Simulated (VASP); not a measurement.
# BaB6: cell size against the level of theory, part 3 of 3

Which functional gives the lattice of BaB6 as experiment finds it, and is a dearer one worth its cost? LASPH is on for some levels and off for others; the table marks which. The start is a cell from a database of measured crystal structures.

VASP 6.6.1, plane waves and PAW; the level of theory is named at each step.

So far. Step 4 (Relaxation with r2SCAN): It ends at 11.17 Å³/atom, +0.6 % from the start, with 0.14 GPa left. The conventional cell has a = 4.276 Å. Step 5 (Relaxation with r2SCAN + rVV10): It ends at 11.13 Å³/atom, +0.2 % from the start, with 0.05 GPa left. The conventional cell has a = 4.271 Å. Against plain r2SCAN, the dispersion term moves a by -0.1 %.

## 6. Relaxation with rev-vdW-DF2

This step: rev-vdW-DF2; plane waves and PAW (Ba_sv, B) (VASP 6.6.1).

rev-vdW-DF2 revises the exchange of vdW-DF2 for solids.

File INCAR:

```
SYSTEM = BaB6
PREC = Accurate
ENCUT = 520
EDIFF = 1E-06
NELM = 100
ISMEAR = -1
SIGMA = 0.05
LREAL = .FALSE.
ALGO = Normal
GGA = MK
AGGAC = 0
LUSE_VDW = .TRUE.
PARAM1 = 0.1234
PARAM2 = 0.711357
ZAB_VDW = -1.8867
LASPH = .TRUE.
NBANDS = 21
LORBIT = 11
LWAVE = .FALSE.
LCHARG = .FALSE.
KPAR = 8
IBRION = 2
NSW = 60
ISIF = 3
EDIFFG = -0.01
```

File POSCAR:

```
BaB6
1.0
    4.2680000000      0.0000000000      0.0000000000
    0.0000000000      4.2680000000      0.0000000000
    0.0000000000      0.0000000000      4.2680000000
Ba B
1 6
Direct
    0.0000000000      0.0000000000      0.0000000000
    0.2070000000      0.5000000000      0.5000000000
    0.5000000000      0.2070000000      0.5000000000
    0.7930000000      0.5000000000      0.5000000000
    0.5000000000      0.7930000000      0.5000000000
    0.5000000000      0.5000000000      0.2070000000
    0.5000000000      0.5000000000      0.7930000000
```

File KPOINTS:

```
Automatic mesh
0
Gamma
5 5 5
0 0 0
```

Potentials, in the order of the species: Ba_sv and B (PBE family, release 64).

Launch:

```bash
$ mpirun -np 8 vasp_std
```

Output:

```text
[banner, memory and clock lines left out]
running    8 mpi-ranks, on    1 nodes
[...]
[... a notice as in an earlier step ...]

 [... a notice as in an earlier step ...]

 [... a notice as in an earlier step ...]

 LDA part: xc-table for (Slater+PW92), standard interpolation
 POSCAR, INCAR and KPOINTS ok, starting setup
[...]
entering main loop
       N       E                     dE             d eps       ncg     rms          rms(c)
DAV:   1     0.102235359000E+03    0.10224E+03   -0.13169E+04   420   0.121E+03
DAV:   2    -0.384733797025E+02   -0.14071E+03   -0.13386E+03   566   0.227E+02
DAV:   3    -0.438443849169E+02   -0.53710E+01   -0.53400E+01   587   0.419E+01
DAV:   4    -0.439059309146E+02   -0.61546E-01   -0.61499E-01   560   0.444E+00
[...]
DAV:  12    -0.400317160427E+02   -0.20727E-04   -0.10364E-04   524   0.624E-02    0.137E-02
DAV:  13    -0.400317178827E+02   -0.18401E-05   -0.20141E-05   547   0.262E-02    0.490E-03
DAV:  14    -0.400317170439E+02    0.83882E-06   -0.43917E-06   498   0.128E-02
   1 F= -.40031717E+02 E0= -.40028766E+02  d E =-.400317E+02
[... from here on, the cycles between the ionic steps are left out ...]
   2 F= -.40028091E+02 E0= -.40025883E+02  d E =0.362653E-02
   3 F= -.40047655E+02 E0= -.40044221E+02  d E =-.159380E-01
   4 F= -.40048618E+02 E0= -.40045327E+02  d E =-.962486E-03
   5 F= -.40048689E+02 E0= -.40045364E+02  d E =-.103434E-02
[...]
reached required accuracy - stopping structural energy minimisation
```

The job ended after 1.8 min (8 MPI ranks of Intel Xeon Platinum 8488C (Sapphire Rapids), shared host; peak memory 3.3 GiB; 14 min of CPU time).

OUTCAR, selected parts (step 6):

```text
  Total        0.0015102      0.0015102      0.0015102      0.0000000     -0.0000000      0.0000000
  in kB        0.0312493      0.0312493      0.0312493      0.0000000     -0.0000000      0.0000000
  external PRESSURE =       0.0312493 kB  Pullay stress =       0.0000000 kB

 POSITION                                       TOTAL-FORCE (eV/Angst)
 -----------------------------------------------------------------------------------
      0.00000      0.00000      0.00000         0.000000      0.000000      0.000000
      0.87025      2.13110      2.13110         0.003539      0.000000      0.000000
      2.13110      0.87025      2.13110         0.000000      0.003539      0.000000
      3.39194      2.13110      2.13110        -0.003539      0.000000     -0.000000
      2.13110      3.39194      2.13110         0.000000     -0.003539     -0.000000
      2.13110      2.13110      0.87025         0.000000      0.000000      0.003539
      2.13110      2.13110      3.39194         0.000000      0.000000     -0.003539
 -----------------------------------------------------------------------------------
    total drift:                                0.000000     -0.000000      0.000000

  FREE ENERGIE OF THE ION-ELECTRON SYSTEM (eV)
  ---------------------------------------------------
  free  energy   TOTEN  =       -40.0486893563 eV

  energy  without entropy=      -40.0420390751  energy(sigma->0) =      -40.04536422

[... 2 parts as in an earlier step ...]

[... 2 further parts left out ...]
[key lines of the parts left out:]
E-fermi :   4.1674
```

The gap is under twice the smearing width, so the edge states are partly filled and the run can't tell a small gap from a semimetal.

It ends at 11.06 Å³/atom, -0.4 % from the start, with 0.00 GPa left. The conventional cell has a = 4.262 Å.

## 7. Relaxation with vdW-DF-cx

This step: vdW-DF-cx; plane waves and PAW (Ba_sv, B) (VASP 6.6.1).

vdW-DF-cx takes its exchange from the same plasmon model as its correlation.

Edit INCAR of step 6 so:

```diff
@@ -9,8 +9,5 @@
 ALGO = Normal
-GGA = MK
+GGA = CX
 AGGAC = 0
 LUSE_VDW = .TRUE.
-PARAM1 = 0.1234
-PARAM2 = 0.711357
-ZAB_VDW = -1.8867
 LASPH = .TRUE.
```

POSCAR is that of step 6.

KPOINTS is that of step 6.

Launch:

```bash
$ mpirun -np 8 vasp_std
```

Output:

```text
[... set-up lines as in an earlier step ...]
 entering main loop
       N       E                     dE             d eps       ncg     rms          rms(c)
DAV:   1     0.102273241291E+03    0.10227E+03   -0.13147E+04   420   0.121E+03
DAV:   2    -0.377443427837E+02   -0.14002E+03   -0.13322E+03   566   0.226E+02
DAV:   3    -0.431088794043E+02   -0.53645E+01   -0.53336E+01   592   0.418E+01
DAV:   4    -0.431696038363E+02   -0.60724E-01   -0.60680E-01   568   0.441E+00
[...]
DAV:  13    -0.396871003566E+02   -0.45985E-05   -0.17566E-05   536   0.246E-02    0.516E-03
DAV:  14    -0.396870991895E+02    0.11671E-05   -0.54524E-06   514   0.138E-02    0.442E-03
DAV:  15    -0.396870991391E+02    0.50406E-07   -0.24870E-07   300   0.316E-03
   1 F= -.39687099E+02 E0= -.39683973E+02  d E =-.396871E+02
[...]
2 F= -.39674318E+02 E0= -.39672600E+02  d E =0.127810E-01
[...]
3 F= -.39711068E+02 E0= -.39707918E+02  d E =-.239692E-01
[...]
4 F= -.39712122E+02 E0= -.39709210E+02  d E =-.105348E-02
[...]
5 F= -.39712186E+02 E0= -.39709226E+02  d E =-.111724E-02
[...]
reached required accuracy - stopping structural energy minimisation
```

It took 1.9 min on 8 MPI ranks; peak memory 3.3 GiB.

Parts of OUTCAR (step 7):

```text
  Total       -0.0029086     -0.0029086     -0.0029086     -0.0000000     -0.0000000     -0.0000000
  in kB       -0.0600818     -0.0600818     -0.0600818     -0.0000000     -0.0000000     -0.0000000
  external PRESSURE =      -0.0600818 kB  Pullay stress =       0.0000000 kB

 POSITION                                       TOTAL-FORCE (eV/Angst)
 -----------------------------------------------------------------------------------
      0.00000     -0.00000     -0.00000        -0.000000     -0.000000     -0.000000
      0.86855      2.13232      2.13232         0.006523     -0.000000     -0.000000
      2.13232      0.86855      2.13232        -0.000000      0.006523     -0.000000
      3.39609      2.13232      2.13232        -0.006523     -0.000000     -0.000000
      2.13232      3.39609      2.13232         0.000000     -0.006523     -0.000000
      2.13232      2.13232      0.86855         0.000000     -0.000000      0.006523
      2.13232      2.13232      3.39609        -0.000000     -0.000000     -0.006523
 -----------------------------------------------------------------------------------
    total drift:                                0.000000     -0.000000     -0.000000

  FREE ENERGIE OF THE ION-ELECTRON SYSTEM (eV)
  ---------------------------------------------------
  free  energy   TOTEN  =       -39.7121856220 eV

  energy  without entropy=      -39.7062657936  energy(sigma->0) =      -39.70922571

[... 2 parts as in an earlier step ...]

[... 2 further parts left out ...]
[key lines of the parts left out:]
E-fermi :   4.1875
```

It ends at 11.08 Å³/atom, -0.2 % from the start, with -0.01 GPa left. The conventional cell has a = 4.265 Å.

## 8. The cells as a table

This step: relaxed cells at several levels; plane waves and PAW (VASP 6.6.1).

No new run; the numbers come from the runs before.

Lengths are those of the conventional cell; cost is the wall time of each run, as given at its step, times its ranks, without the set-up around it; LASPH differs between rows, which moves results and costs too. Results by level, by row:

```tsv
level	volume (Å³/atom)	change from the start (%)	a (Å)	cost (core minutes)	LASPH
LDA	10.74	-3.3	4.22	1.09	off
PBEsol	10.97	-1.3	4.25	1.36	off
r2SCAN	11.17	0.6	4.276	3.6	on
r2SCAN + rVV10	11.13	0.2	4.271	16.8	on
rev-vdW-DF2	11.06	-0.4	4.262	14.4	on
vdW-DF-cx	11.08	-0.2	4.265	15.1	on
```

## 9. What came out

| Quantity | Value |
| --- | --- |
| volume, LDA | 10.74 Å³/atom |
| volume, PBEsol | 10.97 Å³/atom |
| volume, r2SCAN | 11.17 Å³/atom |
| volume, r2SCAN + rVV10 | 11.13 Å³/atom |
| volume, rev-vdW-DF2 | 11.06 Å³/atom |
| volume, vdW-DF-cx | 11.08 Å³/atom |

In words: For BaB6 the levels give volumes between 10.74 Å³/atom (LDA) and 11.17 Å³/atom (r2SCAN), a spread of 4.0 %, while the cost of the finished runs spans a factor of 15. Against the volume of the start, a cell from experiment, r2SCAN + rVV10 comes nearest (+0.2 %) and LDA lies farthest (-3.3 %); thermal expansion is in that cell alone. Within 2 % of it: PBEsol, r2SCAN, r2SCAN + rVV10, rev-vdW-DF2 and vdW-DF-cx. The costs hold the number of ionic steps as well as the price of the functional. Adding rVV10 to r2SCAN changes the volume by -0.4 % (a by -0.1 %). Within 0.02 Å all end in space group Pm-3m; the runs can't lower the symmetry of the start. LASPH is on for some levels and off for others, so differences between them are not the functional's alone. Each is a single relaxation on the plane waves of the start cell, so larger changes of volume carry a basis-set error that was not tested here. Zero-point and thermal expansion are not included.

[Lines on the potential files, build, host, timing and source positions are cut from VASP's logs without a mark.]

[Logs are printed without paths, hosts, clocks, repeated set-up lines and the standing remarks that a program may print on its own settings, such as how far it seeks lower states.]

[Hosts, paths, dates, database ids (printed as entryN), source tags and the programs' standing remarks are cut or masked in the printed files.]

[A measured line is paired with the nearest computed mode of its activity, which favours agreement.]

[In band tables of VASP the shares of atoms and orbitals are scaled to a sum of 1 inside the atoms' spheres.]
